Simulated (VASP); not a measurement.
# EuPPt3: structure and properties in VASP, part 3 of 6

Wanted: the relaxed cell of EuPPt3 and its properties. The start is a cell from a database of measured crystal structures.

VASP 6.6.1; PBEsol, DFT+U (Eu f 8 eV, Pt d 4.5 eV), spin-polarised from an antiferromagnetic start; plane waves and PAW (Pt, Eu, P).

Still holding for the runs below: The magnetic state follows from one typed start and may not be the lowest. The k-mesh is coarse for a metal. A U on the itinerant d states of such a compound is hard to justify; it moves the bands at the Fermi level and favours large moments.

So far. Step 2 (Relaxing cell and atoms (PBEsol + U)): It ends with a largest force of 0.005 eV/Å and a pressure of 0.00 GPa. The volume lies -3.6 % from that of the database's start, which holds the thermal and zero-point expansion of its experiment. The relaxed cell has a = 5.706, c = 5.297 Å (conventional setting).

## Step 3: Second relaxation

The basis stayed that of the start cell while the cell moved. A rerun from the cell reached resets it; the error of the finite cutoff stays.

The input, INCAR:

```
SYSTEM = EuPPt3
PREC = Accurate
ENCUT = 450
EDIFF = 1E-06
NELM = 150
ISMEAR = -1
SIGMA = 0.05
LREAL = .FALSE.
ALGO = Normal
GGA = PS
NBANDS = 69
ISPIN = 2
MAGMOM = 0 0 0 0 0 0 7 -7 0 0
LDAU = .TRUE.
LDAUTYPE = 2
LDAUL = 2 3 -1
LDAUU = 4.5 8 0
LDAUJ = 0 0 0
LDAUPRINT = 1
LASPH = .TRUE.
LMAXMIX = 6
AMIX = 0.2
BMIX = 1E-04
AMIX_MAG = 0.8
BMIX_MAG = 1E-04
LORBIT = 11
LWAVE = .FALSE.
LCHARG = .FALSE.
KPAR = 4
IBRION = 2
NSW = 60
ISIF = 3
EDIFFG = -0.01
```

The input, POSCAR:

```
EuPPt3
1.0
    5.7060990265      0.0000000000      0.0000000000
    0.0000000000      5.7060990265      0.0000000000
    0.0000000000      0.0000000000      5.2972832776
Pt Eu P
6 2 2
Direct
    0.7500000000      0.2500000000      0.5000000000
    0.7500000000      0.7500000000      0.5000000000
    0.2500000000      0.7500000000      0.5000000000
    0.2500000000      0.2500000000      0.5000000000
    0.5000000000      0.0000000000      0.8605007662
    0.0000000000      0.5000000000      0.1394992338
    0.5000000000      0.5000000000      0.0000000000
    0.0000000000      0.0000000000      0.0000000000
    0.5000000000      0.0000000000      0.2767311861
    0.0000000000      0.5000000000      0.7232688139
```

The input, KPOINTS:

```
Automatic mesh
0
Gamma
4 4 4
0 0 0
```

The projector-augmented-wave data sets are Pt, Eu and P (PBE family, release 64).

Command:

```console
> mpirun -np 4 vasp_std
```

The program printed:

```text
[banner, memory and clock lines left out]
running    4 mpi-ranks, on    1 nodes
 distrk:  each k-point on    1 cores,    4 groups
 distr:  one band on    1 cores,    1 groups

 POSCAR found type information on POSCAR PtEuP
 POSCAR found :  3 types and      10 ions
 [... a notice as in an earlier step ...]

 LDA part: xc-table for (Slater+PW92), standard interpolation
 POSCAR, INCAR and KPOINTS ok, starting setup
 FFT: planning ... GRIDC
 FFT: planning ... GRID_SOFT
 FFT: planning ... GRID
 WAVECAR not read
 entering main loop
       N       E                     dE             d eps       ncg     rms          rms(c)
DAV:   1     0.899481169355E+03    0.89948E+03   -0.38166E+04  8131   0.520E+03
DAV:   2     0.129248529061E+03   -0.77023E+03   -0.69915E+03  8855   0.812E+02
DAV:   3    -0.339444970967E+02   -0.16319E+03   -0.15185E+03  7803   0.228E+02
DAV:   4    -0.512682519171E+02   -0.17324E+02   -0.16899E+02  8777   0.734E+01
DAV:   5    -0.540858318319E+02   -0.28176E+01   -0.28041E+01  9659   0.249E+01    0.736E+01
DAV:   6    -0.655399500024E+02   -0.11454E+02   -0.13723E+01  9034   0.357E+01    0.426E+01
DAV:   7    -0.658731354679E+02   -0.33319E+00   -0.42542E+00  9888   0.474E+01    0.260E+01
DAV:   8    -0.659327044993E+02   -0.59569E-01   -0.10654E+00  9888   0.139E+01    0.168E+01
DAV:   9    -0.659637845215E+02   -0.31080E-01   -0.36192E-01  9659   0.786E+00    0.980E+00
DAV:  10    -0.659814738459E+02   -0.17689E-01   -0.91357E-02  9548   0.240E+00    0.449E+00
DAV:  11    -0.659900127830E+02   -0.85389E-02   -0.31655E-02  9808   0.215E+00    0.209E+00
DAV:  12    -0.659898566614E+02    0.15612E-03   -0.10139E-02  9414   0.182E+00    0.207E+00
DAV:  13    -0.659917091499E+02   -0.18525E-02   -0.12112E-02  9233   0.427E-01    0.121E+00
DAV:  14    -0.659923964204E+02   -0.68727E-03   -0.26056E-03  9819   0.567E-01    0.499E-01
DAV:  15    -0.659924204698E+02   -0.24049E-04   -0.87672E-04  9189   0.133E-01    0.280E-01
DAV:  16    -0.659924276632E+02   -0.71934E-05   -0.21638E-04  9538   0.722E-02    0.145E-01
DAV:  17    -0.659924271874E+02    0.47576E-06   -0.51145E-05  9061   0.639E-02    0.129E-01
DAV:  18    -0.659924263823E+02    0.80513E-06   -0.13035E-05  6604   0.378E-02    0.587E-02
DAV:  19    -0.659924274627E+02   -0.10804E-05   -0.12900E-05  6426   0.256E-02    0.419E-02
DAV:  20    -0.659924274146E+02    0.48070E-07   -0.10486E-06  3799   0.205E-02
   1 F= -.65992427E+02 E0= -.65984505E+02  d E =-.659924E+02  mag=    -0.0000
 curvature:   0.00 expect dE= 0.000E+00 dE for cont linesearch  0.000E+00
 trial: gam= 0.00000 g(F)=  0.201E-05 g(S)=  0.454E-04 ort = 0.000E+00 (trialstep = 0.100E+01)
 search vector abs. value=  0.474E-04
 reached required accuracy - stopping structural energy minimisation
```

Elapsed: 3.1 min, on 4 MPI ranks of AMD EPYC 7R43, shared host; peak memory 1.7 GiB; 12 min of CPU time.

OUTCAR, selected parts (step 3):

```text
  LATTYP: Found a simple tetragonal cell.
 ALAT       =     5.7060990265
 C/A-ratio  =     0.9283545997

 Found     18 irreducible k-points:

   ENCUT  =  450.0 eV  33.07 Ry    5.75 a.u.   9.87  9.87  9.16*2*pi/ulx,y,z

   NELECT =     104.0000    total number of electrons

atom =   1  type =  1  l = 2

 onsite density matrix

spin component  1

  0.8955 -0.0194 -0.0100 -0.0194  0.0000
 -0.0194  0.8678 -0.0048 -0.0399  0.0043
 -0.0100 -0.0048  0.8729 -0.0048 -0.0000
 -0.0194 -0.0399 -0.0048  0.8678 -0.0043
  0.0000  0.0043 -0.0000 -0.0043  0.8226

spin component  2

 occupancies and eigenvectors

  o =  0.8165  v = -0.3421 -0.6531 -0.1726 -0.6531 -0.0000  0.0000  0.0000  0.0000  0.0000  0.0000      0.0000  0.0000  0.0000  0.0000  0.0000  0.0000  0.0000  0.0000  0.0000  0.0000
  o =  0.8165  v =  0.0000  0.0000  0.0000  0.0000  0.0000 -0.3421 -0.6531 -0.1726 -0.6531 -0.0000      0.0000  0.0000  0.0000  0.0000  0.0000  0.0000  0.0000  0.0000  0.0000  0.0000
  o =  0.8222  v = -0.0000 -0.0503 -0.0000  0.0503  0.9975  0.0000  0.0000  0.0000  0.0000  0.0000      0.0000  0.0000  0.0000  0.0000  0.0000  0.0000  0.0000  0.0000  0.0000  0.0000
  o =  0.8222  v =  0.0000  0.0000  0.0000  0.0000  0.0000 -0.0000 -0.0503 -0.0000  0.0503  0.9975      0.0000  0.0000  0.0000  0.0000  0.0000  0.0000  0.0000  0.0000  0.0000  0.0000
  o =  0.8730  v =  0.0000  0.0000  0.0000  0.0000  0.0000 -0.1439  0.1648 -0.9618  0.1648  0.0000      0.0000  0.0000  0.0000  0.0000  0.0000  0.0000  0.0000  0.0000  0.0000  0.0000
  o =  0.8730  v = -0.1439  0.1648 -0.9618  0.1648  0.0000  0.0000  0.0000  0.0000  0.0000  0.0000      0.0000  0.0000  0.0000  0.0000  0.0000  0.0000  0.0000  0.0000  0.0000  0.0000
  o =  0.9067  v = -0.9286  0.2151  0.2126  0.2151  0.0000  0.0000  0.0000  0.0000  0.0000  0.0000      0.0000  0.0000  0.0000  0.0000  0.0000  0.0000  0.0000  0.0000  0.0000  0.0000
  o =  0.9067  v =  0.0000  0.0000  0.0000  0.0000  0.0000 -0.9286  0.2151  0.2126  0.2151  0.0000      0.0000  0.0000  0.0000  0.0000  0.0000  0.0000  0.0000  0.0000  0.0000  0.0000
  o =  0.9082  v =  0.0000  0.0000  0.0000  0.0000  0.0000  0.0000  0.7053 -0.0000 -0.7053  0.0712      0.0000  0.0000  0.0000  0.0000  0.0000  0.0000  0.0000  0.0000  0.0000  0.0000
  o =  0.9082  v =  0.0000  0.7053 -0.0000 -0.7053  0.0712  0.0000  0.0000  0.0000  0.0000  0.0000      0.0000  0.0000  0.0000  0.0000  0.0000  0.0000  0.0000  0.0000  0.0000  0.0000

atom =   2  type =  1  l = 2

 onsite density matrix

spin component  1

  0.8955 -0.0194  0.0100  0.0194  0.0000
 -0.0194  0.8678  0.0048  0.0399 -0.0043
  0.0100  0.0048  0.8729 -0.0048  0.0000
  0.0194  0.0399 -0.0048  0.8678 -0.0043
  0.0000 -0.0043  0.0000 -0.0043  0.8226

spin component  2

 occupancies and eigenvectors

  o =  0.8165  v = -0.3421 -0.6531  0.1726  0.6531  0.0000  0.0000  0.0000  0.0000  0.0000  0.0000      0.0000  0.0000  0.0000  0.0000  0.0000  0.0000  0.0000  0.0000  0.0000  0.0000
  o =  0.8165  v =  0.0000  0.0000  0.0000  0.0000  0.0000 -0.3421 -0.6531  0.1726  0.6531  0.0000      0.0000  0.0000  0.0000  0.0000  0.0000  0.0000  0.0000  0.0000  0.0000  0.0000
  o =  0.8222  v =  0.0000  0.0503 -0.0000  0.0503  0.9975  0.0000  0.0000  0.0000  0.0000  0.0000      0.0000  0.0000  0.0000  0.0000  0.0000  0.0000  0.0000  0.0000  0.0000  0.0000
  o =  0.8222  v =  0.0000  0.0000  0.0000  0.0000  0.0000  0.0000  0.0503 -0.0000  0.0503  0.9975      0.0000  0.0000  0.0000  0.0000  0.0000  0.0000  0.0000  0.0000  0.0000  0.0000
  o =  0.8730  v =  0.0000  0.0000  0.0000  0.0000  0.0000 -0.1439  0.1648  0.9618 -0.1648  0.0000      0.0000  0.0000  0.0000  0.0000  0.0000  0.0000  0.0000  0.0000  0.0000  0.0000
  o =  0.8730  v = -0.1439  0.1648  0.9618 -0.1648  0.0000  0.0000  0.0000  0.0000  0.0000  0.0000      0.0000  0.0000  0.0000  0.0000  0.0000  0.0000  0.0000  0.0000  0.0000  0.0000
  o =  0.9067  v =  0.9286 -0.2151  0.2126  0.2151 -0.0000  0.0000  0.0000  0.0000  0.0000  0.0000      0.0000  0.0000  0.0000  0.0000  0.0000  0.0000  0.0000  0.0000  0.0000  0.0000
  o =  0.9067  v =  0.0000  0.0000  0.0000  0.0000  0.0000  0.9286 -0.2151  0.2126  0.2151 -0.0000      0.0000  0.0000  0.0000  0.0000  0.0000  0.0000  0.0000  0.0000  0.0000  0.0000
  o =  0.9082  v =  0.0000  0.0000  0.0000  0.0000  0.0000  0.0000 -0.7053 -0.0000 -0.7053  0.0712      0.0000  0.0000  0.0000  0.0000  0.0000  0.0000  0.0000  0.0000  0.0000  0.0000
  o =  0.9082  v =  0.0000 -0.7053 -0.0000 -0.7053  0.0712  0.0000  0.0000  0.0000  0.0000  0.0000      0.0000  0.0000  0.0000  0.0000  0.0000  0.0000  0.0000  0.0000  0.0000  0.0000

atom =   3  type =  1  l = 2

 onsite density matrix

spin component  1

  0.8955  0.0194 -0.0100  0.0194  0.0000
  0.0194  0.8678  0.0048 -0.0399 -0.0043
 -0.0100  0.0048  0.8729  0.0048  0.0000
  0.0194 -0.0399  0.0048  0.8678  0.0043
  0.0000 -0.0043  0.0000  0.0043  0.8226

spin component  2

 occupancies and eigenvectors

  o =  0.8165  v = -0.3421  0.6531 -0.1726  0.6531 -0.0000  0.0000  0.0000  0.0000  0.0000  0.0000      0.0000  0.0000  0.0000  0.0000  0.0000  0.0000  0.0000  0.0000  0.0000  0.0000
  o =  0.8165  v =  0.0000  0.0000  0.0000  0.0000  0.0000 -0.3421  0.6531 -0.1726  0.6531 -0.0000      0.0000  0.0000  0.0000  0.0000  0.0000  0.0000  0.0000  0.0000  0.0000  0.0000
[...]
o =  0.9766  v =  0.0000  0.0000  0.0000  0.0000  0.0000  0.0000  0.0000  0.0000 -0.0000 -0.0000 -0.0000 -0.0000 -1.0000 -0.0000      0.0000  0.0000  0.0000  0.0000  0.0000  0.0000  0.0000  0.0000  0.0000  0.0000  0.0000  0.0000  0.0000  0.0000
  o =  0.9767  v =  0.0000  0.0000  0.0000  0.0000  0.0000  0.0000  0.0000  0.7460 -0.0000 -0.6660  0.0000 -0.0000  0.0000 -0.0000      0.0000  0.0000  0.0000  0.0000  0.0000  0.0000  0.0000  0.0000  0.0000  0.0000  0.0000  0.0000  0.0000  0.0000
  o =  0.9767  v =  0.0000  0.0000  0.0000  0.0000  0.0000  0.0000  0.0000 -0.0000  0.0000  0.0000 -0.0000 -0.6660  0.0000 -0.7460      0.0000  0.0000  0.0000  0.0000  0.0000  0.0000  0.0000  0.0000  0.0000  0.0000  0.0000  0.0000  0.0000  0.0000
  o =  0.9771  v =  0.0000  0.0000  0.0000  0.0000  0.0000  0.0000  0.0000  0.0000 -0.0000 -0.0000 -1.0000  0.0000  0.0000  0.0000      0.0000  0.0000  0.0000  0.0000  0.0000  0.0000  0.0000  0.0000  0.0000  0.0000  0.0000  0.0000  0.0000  0.0000

 E-fermi :   8.0001

 spin component 1
 k-point     1 :       0.0000    0.0000    0.0000
  band No.  band energies     occupation
    ...
     49       6.9020      1.00000
     50       6.9463      1.00000
     51       6.9463      1.00000
     52       7.3753      1.00000
     53       7.6429      0.99921
     54       8.5567      0.00001
     55       8.5567      0.00001
     56      10.3469      0.00000
     57      10.3469      0.00000
     58      10.5510      0.00000
    ...

 k-point     2 :       0.2500    0.0000    0.0000
  band No.  band energies     occupation
    ...
     49       6.9020      1.00000
     50       6.9660      1.00000
     51       7.0886      1.00000
     52       7.5636      0.99984
     53       7.5724      0.99981
     54       8.5185      0.00003
     55       9.6549      0.00000
     56       9.9105      0.00000
     57       9.9451      0.00000
     58      10.8996      0.00000
    ...

 k-point     3 :       0.5000    0.0000    0.0000
  band No.  band energies     occupation
    ...
     47       6.8555      1.00000
     48       6.8629      1.00000
     49       6.8763      1.00000
     50       7.0144      1.00000
     51       7.2807      1.00000
     52       8.2717      0.00436
     53       8.2877      0.00317
     54       8.5258      0.00003
     55       8.5865      0.00001
     56      10.0472      0.00000
    ...

 k-point     4 :       0.2500    0.2500    0.0000
  band No.  band energies     occupation
    ...
     49       6.9779      1.00000
     50       7.0196      1.00000
     51       7.1978      1.00000
     52       7.2792      1.00000
     53       7.5632      0.99984
     54       8.6876      0.00000
     55       8.6914      0.00000
     56      10.6274      0.00000
     57      10.6431      0.00000
     58      11.1159      0.00000
    ...

  Total        0.0295020      0.0295020      0.0875394      0.0000000      0.0000000      0.0000000
  in kB        0.2740498      0.2740498      0.8131718      0.0000000      0.0000000      0.0000000
  external PRESSURE =       0.4537572 kB  Pullay stress =       0.0000000 kB

  energy-cutoff  :      450.00
  volume of cell :      172.48
      direct lattice vectors                 reciprocal lattice vectors
     5.706099026  0.000000000  0.000000000     0.175251077  0.000000000  0.000000000
     0.000000000  5.706099026  0.000000000     0.000000000  0.175251077  0.000000000
     0.000000000  0.000000000  5.297283278     0.000000000  0.000000000  0.188776010

 POSITION                                       TOTAL-FORCE (eV/Angst)
 -----------------------------------------------------------------------------------
      4.27957      1.42652      2.64864         0.000000     -0.000000     -0.000000
      4.27957      4.27957      2.64864        -0.000000      0.000000      0.000000
      1.42652      4.27957      2.64864        -0.000000      0.000000      0.000000
      1.42652      1.42652      2.64864        -0.000000      0.000000     -0.000000
      2.85305      0.00000      4.55832         0.000000     -0.000000      0.004543
      0.00000      2.85305      0.73897         0.000000     -0.000000     -0.004543
      2.85305      2.85305      0.00000        -0.000000     -0.000000      0.000000
      0.00000      0.00000      0.00000         0.000000     -0.000000      0.000000
      2.85305      0.00000      1.46592         0.000000     -0.000000     -0.000453
      0.00000      2.85305      3.83136         0.000000     -0.000000      0.000453
 -----------------------------------------------------------------------------------
    total drift:                                0.000000     -0.000000     -0.000000

  FREE ENERGIE OF THE ION-ELECTRON SYSTEM (eV)
  ---------------------------------------------------
  free  energy   TOTEN  =       -65.9924274146 eV

  energy  without entropy=      -65.9765828402  energy(sigma->0) =      -65.98450513

 total charge
# of ion       s       p       d       f       tot
--------------------------------------------------
    1        0.638   0.548   8.586   0.000   9.772
    2        0.638   0.548   8.586   0.000   9.772
    3        0.638   0.548   8.586   0.000   9.772
    4        0.638   0.548   8.586   0.000   9.772
    5        0.743   0.462   8.731   0.000   9.936
    6        0.743   0.462   8.731   0.000   9.936
    7        2.038   5.754   0.312   6.832  14.936
    8        2.038   5.754   0.312   6.832  14.936
    9        0.995   1.439   0.000   0.000   2.434
   10        0.995   1.439   0.000   0.000   2.434
--------------------------------------------------
tot         10.102  17.506  52.428  13.663  93.699

 magnetization (x)
# of ion       s       p       d       f       tot
--------------------------------------------------
    1        0.000   0.000   0.000   0.000   0.000
    2        0.000   0.000   0.000   0.000   0.000
    3        0.000   0.000   0.000   0.000   0.000
    4        0.000   0.000   0.000   0.000   0.000
    5        0.000   0.000   0.000   0.000   0.000
    6        0.000   0.000   0.000   0.000   0.000
    7       -0.010  -0.100   0.046   6.803   6.738
    8        0.010   0.100  -0.046  -6.803  -6.738
    9        0.000   0.000   0.000   0.000   0.000
   10        0.000   0.000   0.000   0.000   0.000
--------------------------------------------------
tot          0.000   0.000   0.000  -0.000  -0.000

[... 6 parts as in an earlier step ...]

[... 5 further parts left out ...]
```

CONTCAR:

```
EuPPt3
   1.00000000000000
     5.7060990264999996    0.0000000000000000    0.0000000000000000
     0.0000000000000000    5.7060990264999996    0.0000000000000000
     0.0000000000000000    0.0000000000000000    5.2972832776000001
  Pt              Eu              P
     6     2     2
Direct
     0.7500000000000000    0.2500000000000000    0.5000000000000000
     0.7500000000000000    0.7500000000000000    0.5000000000000000
     0.2500000000000000    0.7500000000000000    0.5000000000000000
     0.2500000000000000    0.2500000000000000    0.5000000000000000
     0.5000000000000000    0.0000000000000000    0.8605007661999977
     0.0000000000000000    0.5000000000000000    0.1394992338000023
     0.5000000000000000    0.5000000000000000    0.0000000000000000
     0.0000000000000000    0.0000000000000000    0.0000000000000000
     0.5000000000000000    0.0000000000000000    0.2767311861000010
     0.0000000000000000    0.5000000000000000    0.7232688138999990
```

Little changed from the start: no atom moved by 0.005 Å and no cell edge by 0.1 %.

This step gave:

* free energy (TOTEN): -65.9924 eV
* energy at zero smearing: -65.9845 eV
* pressure: 0.04538 GPa
* SCF cycles over all ionic steps: 20

It ends with a largest force of 0.005 eV/Å and a pressure of 0.05 GPa. The volume moved by under 0.01 %: the run met its threshold at the first step.

(Continued in part 4 of 6.)

[Lines on the potential files, build, host, timing and source positions are cut from VASP's logs without a mark.]

[Logs are printed without paths, hosts, clocks, repeated set-up lines and the standing remarks that a program may print on its own settings, such as how far it seeks lower states.]

[Hosts, paths, dates, database ids (printed as entryN), source tags and the programs' standing remarks are cut or masked in the printed files.]

[A measured line is paired with the nearest computed mode of its activity, which favours agreement.]

[In band tables of VASP the shares of atoms and orbitals are scaled to a sum of 1 inside the atoms' spheres.]
